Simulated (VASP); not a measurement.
# Moments of Cr2CdS4 against U, part 2 of 2

Aim: follow the moments of Cr2CdS4 as U grows. The starting structure is a measured crystal structure from the Crystallography Open Database. The reference starts from ferromagnetic moments.

VASP 6.6.1.

Results so far: PBEsol 2.92 μB on Cr; PBEsol+U (Cr d 2 eV) 3.05 μB on Cr.

### 4. Run with PBEsol+U (Cr d 4 eV)

Level of this step: PBEsol, DFT+U (Cr d 4 eV), spin-polarised from a ferromagnetic start; plane waves and PAW (Cd, Cr_pv, S) (VASP).

Against step 2 the input has LDAU = .TRUE., LDAUTYPE = 2, LDAUL = -1 2 -1, LDAUU = 0 4 0, LDAUJ = 0 0 0, LDAUPRINT = 1 and LASPH = .TRUE..

Contents of INCAR:

```
SYSTEM = Cr2CdS4
PREC = Accurate
ENCUT = 400
EDIFF = 1E-06
NELM = 150
ISMEAR = 0
SIGMA = 0.03
LREAL = .FALSE.
ALGO = Normal
GGA = PS
NBANDS = 81
ISPIN = 2
MAGMOM = 0 0 3 3 3 3 0 0 0 0 0 0 0 0
LDAU = .TRUE.
LDAUTYPE = 2
LDAUL = -1 2 -1
LDAUU = 0 4 0
LDAUJ = 0 0 0
LDAUPRINT = 1
LASPH = .TRUE.
LMAXMIX = 4
LORBIT = 11
LWAVE = .FALSE.
LCHARG = .FALSE.
KPAR = 8
```

Contents of POSCAR:

```
Cr2CdS4
1.0
    0.0000000000      5.1087000000      5.1087000000
    5.1087000000      0.0000000000      5.1087000000
    5.1087000000      5.1087000000      0.0000000000
Cd Cr S
2 4 8
Direct
    0.7500000000      0.7500000000      0.7500000000
    0.5000000000      0.5000000000      0.5000000000
    0.1250000000      0.6250000000      0.1250000000
    0.1250000000      0.1250000000      0.6250000000
    0.6250000000      0.1250000000      0.1250000000
    0.1250000000      0.1250000000      0.1250000000
    0.3607000000      0.3607000000      0.9179000000
    0.8893000000      0.3321000000      0.8893000000
    0.3607000000      0.3607000000      0.3607000000
    0.3321000000      0.8893000000      0.8893000000
    0.3607000000      0.9179000000      0.3607000000
    0.8893000000      0.8893000000      0.3321000000
    0.9179000000      0.3607000000      0.3607000000
    0.8893000000      0.8893000000      0.8893000000
```

Contents of KPOINTS:

```
Automatic mesh
0
Gamma
4 4 4
0 0 0
```

Potentials, in the order of the species: Cd, Cr_pv and S (PBE family, release 64).

The run is started by

```sh
mpirun -np 8 vasp_std
```

Output:

```text
[... set-up lines as in an earlier step ...]
 entering main loop
       N       E                     dE             d eps       ncg     rms          rms(c)
DAV:   1     0.108880928707E+04    0.10888E+04   -0.53077E+04  2896   0.120E+03
DAV:   2     0.244348498024E+02   -0.10644E+04   -0.10065E+04  2752   0.363E+02
DAV:   3    -0.784565745674E+02   -0.10289E+03   -0.10072E+03  3208   0.114E+02
DAV:   4    -0.816591528574E+02   -0.32026E+01   -0.31899E+01  3032   0.195E+01
[...]
DAV:  15    -0.783581025471E+02   -0.13644E-04   -0.18561E-05  3198   0.153E-02    0.155E-02
DAV:  16    -0.783581040792E+02   -0.15321E-05   -0.32780E-06  2724   0.801E-03    0.526E-03
DAV:  17    -0.783581047720E+02   -0.69284E-06   -0.81252E-07  1790   0.377E-03
   1 F= -.78358105E+02 E0= -.78358105E+02  d E =-.196734E-30  mag=    12.0000
```

Run time: 3.5 min. Hardware: 8 MPI ranks of AMD EPYC 7R43, shared host; peak memory 3.7 GiB.

From OUTCAR (step 4):

```text
  Total        2.0577940      2.0577940      2.0577940      0.0000000      0.0000000      0.0000000
  in kB       12.3637803     12.3637803     12.3637803      0.0000000      0.0000000      0.0000000
  external PRESSURE =      12.3637803 kB  Pullay stress =       0.0000000 kB

 POSITION                                       TOTAL-FORCE (eV/Angst)
 -----------------------------------------------------------------------------------
      7.66305      7.66305      7.66305         0.000000      0.000000      0.000000
      5.10870      5.10870      5.10870         0.000000      0.000000      0.000000
      3.83152      1.27717      3.83152         0.000000      0.000000      0.000000
      3.83152      3.83152      1.27717         0.000000      0.000000      0.000000
      1.27717      3.83152      3.83152         0.000000      0.000000      0.000000
      1.27717      1.27717      1.27717         0.000000      0.000000      0.000000
      6.53198      6.53198      3.68542         0.035710      0.035710     -0.035710
      6.23977      9.08633      6.23977        -0.035710      0.035710     -0.035710
      3.68542      3.68542      3.68542        -0.035710     -0.035710     -0.035710
      9.08633      6.23977      6.23977         0.035710     -0.035710     -0.035710
      6.53198      3.68542      6.53198         0.035710     -0.035710      0.035710
      6.23977      6.23977      9.08633        -0.035710     -0.035710      0.035710
      3.68542      6.53198      6.53198        -0.035710      0.035710      0.035710
      9.08633      9.08633      9.08633         0.035710      0.035710      0.035710
 -----------------------------------------------------------------------------------
    total drift:                                0.000000      0.000000      0.000000

  FREE ENERGIE OF THE ION-ELECTRON SYSTEM (eV)
  ---------------------------------------------------
  free  energy   TOTEN  =       -78.3581047720 eV

  energy  without entropy=      -78.3581047720  energy(sigma->0) =      -78.35810477

 magnetization (x)
# of ion       s       p       d       tot
------------------------------------------
    1        0.007   0.008  -0.008   0.007
    2        0.007   0.008  -0.008   0.007
    3        0.037   0.042   3.090   3.169
    4        0.037   0.042   3.090   3.169
    5        0.037   0.042   3.090   3.169
    6        0.037   0.042   3.090   3.169
    7       -0.009  -0.122   0.000  -0.131
    8       -0.009  -0.122   0.000  -0.131
    9       -0.009  -0.122   0.000  -0.131
   10       -0.009  -0.122   0.000  -0.131
   11       -0.009  -0.122   0.000  -0.131
   12       -0.009  -0.122   0.000  -0.131
   13       -0.009  -0.122   0.000  -0.131
   14       -0.009  -0.122   0.000  -0.131
--------------------------------------------------
tot          0.085  -0.790  12.343  11.638

[... 2 parts as in an earlier step ...]

[... 1 further part left out ...]
[key lines of the parts left out:]
E-fermi :   4.5965
```

PBEsol+U (Cr d 4 eV): the moments inside the Cr spheres have a mean size of 3.17 μB, and the cell carries 12.00 μB, with a gap of 1.16 eV on the mesh.

### 5. Run with PBEsol+U (Cr d 6 eV)

Against step 2 the input has LDAU = .TRUE., LDAUTYPE = 2, LDAUL = -1 2 -1, LDAUU = 0 6 0, LDAUJ = 0 0 0, LDAUPRINT = 1 and LASPH = .TRUE..

Edit INCAR of step 4 so:

```diff
@@ -16,3 +16,3 @@
 LDAUL = -1 2 -1
-LDAUU = 0 4 0
+LDAUU = 0 6 0
 LDAUJ = 0 0 0
```

POSCAR is that of step 4.

KPOINTS is that of step 4.

The run is started by

```sh
mpirun -np 8 vasp_std
```

Output:

```text
[... set-up lines as in an earlier step ...]
 entering main loop
       N       E                     dE             d eps       ncg     rms          rms(c)
DAV:   1     0.109831965617E+04    0.10983E+04   -0.53055E+04  2896   0.120E+03
DAV:   2     0.305598856607E+02   -0.10678E+04   -0.10119E+04  2760   0.363E+02
DAV:   3    -0.710096654598E+02   -0.10157E+03   -0.99452E+02  3192   0.114E+02
DAV:   4    -0.742132654405E+02   -0.32036E+01   -0.31912E+01  3048   0.197E+01
[...]
DAV:  15    -0.740839860398E+02   -0.34621E-04   -0.32294E-05  3309   0.260E-02    0.211E-02
DAV:  16    -0.740839892732E+02   -0.32334E-05   -0.91475E-06  2926   0.109E-02    0.117E-02
DAV:  17    -0.740839902408E+02   -0.96755E-06   -0.10006E-06  2139   0.709E-03
   1 F= -.74083990E+02 E0= -.74083990E+02  d E =-.424661E-29  mag=    12.0000
```

Elapsed: 3.7 min, on 8 MPI ranks; peak memory 3.7 GiB.

From OUTCAR (step 5):

```text
  Total        5.0212884      5.0212884      5.0212884     -0.0000000     -0.0000000      0.0000000
  in kB       30.1692528     30.1692528     30.1692528     -0.0000000     -0.0000000      0.0000000
  external PRESSURE =      30.1692528 kB  Pullay stress =       0.0000000 kB

 POSITION                                       TOTAL-FORCE (eV/Angst)
 -----------------------------------------------------------------------------------
      7.66305      7.66305      7.66305         0.000000      0.000000      0.000000
      5.10870      5.10870      5.10870         0.000000      0.000000      0.000000
      3.83152      1.27717      3.83152         0.000000      0.000000      0.000000
      3.83152      3.83152      1.27717         0.000000      0.000000      0.000000
      1.27717      3.83152      3.83152         0.000000      0.000000      0.000000
      1.27717      1.27717      1.27717         0.000000      0.000000      0.000000
      6.53198      6.53198      3.68542        -0.103022     -0.103022      0.103022
      6.23977      9.08633      6.23977         0.103022     -0.103022      0.103022
      3.68542      3.68542      3.68542         0.103022      0.103022      0.103022
      9.08633      6.23977      6.23977        -0.103022      0.103022      0.103022
      6.53198      3.68542      6.53198        -0.103022      0.103022     -0.103022
      6.23977      6.23977      9.08633         0.103022      0.103022     -0.103022
      3.68542      6.53198      6.53198         0.103022     -0.103022     -0.103022
      9.08633      9.08633      9.08633        -0.103022     -0.103022     -0.103022
 -----------------------------------------------------------------------------------
    total drift:                                0.000000      0.000000      0.000000

  FREE ENERGIE OF THE ION-ELECTRON SYSTEM (eV)
  ---------------------------------------------------
  free  energy   TOTEN  =       -74.0839902408 eV

  energy  without entropy=      -74.0839902408  energy(sigma->0) =      -74.08399024

 magnetization (x)
# of ion       s       p       d       tot
------------------------------------------
    1        0.004   0.005  -0.010  -0.002
    2        0.004   0.005  -0.010  -0.002
    3        0.037   0.044   3.201   3.281
    4        0.037   0.044   3.201   3.281
    5        0.037   0.044   3.201   3.281
    6        0.037   0.044   3.201   3.281
    7       -0.011  -0.146   0.000  -0.158
    8       -0.011  -0.146   0.000  -0.158
    9       -0.011  -0.146   0.000  -0.158
   10       -0.011  -0.146   0.000  -0.158
   11       -0.011  -0.146   0.000  -0.158
   12       -0.011  -0.146   0.000  -0.158
   13       -0.011  -0.146   0.000  -0.158
   14       -0.011  -0.146   0.000  -0.158
--------------------------------------------------
tot          0.064  -0.987  12.783  11.860

[... 2 parts as in an earlier step ...]

[... 1 further part left out ...]
[key lines of the parts left out:]
E-fermi :   4.6344
```

PBEsol+U (Cr d 6 eV): the moments inside the Cr spheres have a mean size of 3.28 μB, and the cell carries 12.00 μB, with a gap of 1.13 eV on the mesh.

### 6. All runs side by side

| run | mean size of the moment on Cr (μB) | cell (μB) | gap on the mesh (eV) | core minutes |
| --- | --- | --- | --- | --- |
| PBEsol | 2.92 | 12.0 | 0.32 | 26.4 |
| PBEsol+U (Cr d 2 eV) | 3.05 | 12.0 | 0.98 | 21.5 |
| PBEsol+U (Cr d 4 eV) | 3.17 | 12.0 | 1.16 | 27.6 |
| PBEsol+U (Cr d 6 eV) | 3.28 | 12.0 | 1.13 | 29.3 |

Core minutes are wall time times ranks of the run shown, on a shared host.

### 7. Outcome

```json
{
  "mean size of the moment on Cr, PBEsol": "2.92 μB",
  "mean size of the moment on Cr, PBEsol+U (Cr d 2 eV)": "3.05 μB",
  "mean size of the moment on Cr, PBEsol+U (Cr d 4 eV)": "3.17 μB",
  "mean size of the moment on Cr, PBEsol+U (Cr d 6 eV)": "3.28 μB"
}
```

What this shows: In order of rising U the Cr moment is 2.92, 3.05, 3.17, 3.28 μB and the gap on the mesh 0.316 eV, 0.978 eV, 1.163 eV, 1.129 eV. DFT+U can end in one of several states, and no search among them was made. LASPH is on in some of these runs and off in others, which adds a little to the differences. Orbital moments aren't included. Moments are counted inside the PAW spheres, so the part between the atoms is missing from them. The magnetic order was set by hand and not searched for; longer or canted orders weren't tried. Further runs on this material are not shown.

[Lines on the potential files, build, host, timing and source positions are cut from VASP's logs without a mark.]

[Logs are printed without paths, hosts, clocks, repeated set-up lines and the standing remarks that a program may print on its own settings, such as how far it seeks lower states.]

[Hosts, paths, dates, database ids (printed as entryN), source tags and the programs' standing remarks are cut or masked in the printed files.]
